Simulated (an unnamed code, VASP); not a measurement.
Ca3PbO in VASP and in the unnamed code

```xyz
5
Lattice="4.8459 0.0000 0.0000 0.0000 4.8459 0.0000 0.0000 0.0000 4.8459" Properties=species:S:1:pos:R:3 pbc="T T T"
Ca    2.4230    0.0000    2.4230
Ca    0.0000    2.4230    2.4230
Ca    2.4230    2.4230    0.0000
Pb    0.0000    0.0000    0.0000
O     2.4230    2.4230    2.4230
```

Alike in both runs: task relaxation of cell and atoms; functional r2SCAN; k mesh 8 × 8 × 8; occupations gaussian, width 0.1 eV; no spin polarisation.

```csv
,VASP,unnamed code
version,VASP 6.6.1,unnamed code
potentials or method,"VASP PAW PBE potentials, release 64 (Ca_sv, Pb_d, O), cutoff 600 eV","scalar-relativistic, plane waves, PAW"
valence electrons in the cell,50,50
```

```tsv
	VASP	unnamed code	unnamed code less VASP
gap on the k mesh at the Fermi level, each at its own relaxed structure (eV)	0.20	0.19	-0.006
relaxed volume (Å³/atom)	22.76	22.63	-0.129
relaxed cell length with the largest relative difference (Å)	4.846	4.837	-0.0092
```

VASP's potentials were made for PBE, not for r2SCAN.

Neither program's run includes spin-orbit coupling. Noted on VASP's run: the relaxation stopped at its first step, so nothing moved.

Run times:

|  | VASP | unnamed code |
| --- | --- | --- |
| wall time | not given | 113 s |
| run on | 1 core | 1 thread |
| processor | Intel Xeon Platinum 8375C (Ice Lake) | Arm Neoverse N1 |
| launch command | `mpirun -np 1 vasp_std > vasp.out` | `dft run input.yaml --threads 1 --pin off --max-ram 2560MiB --backend cpu --events-out ev --progress --plain --runs-dir out` |

Each run was timed once on a shared host, so it is rough. The unnamed code's time covers its whole relaxation, of 4 steps. The unnamed code was a development build. These times show the scale of the cost.
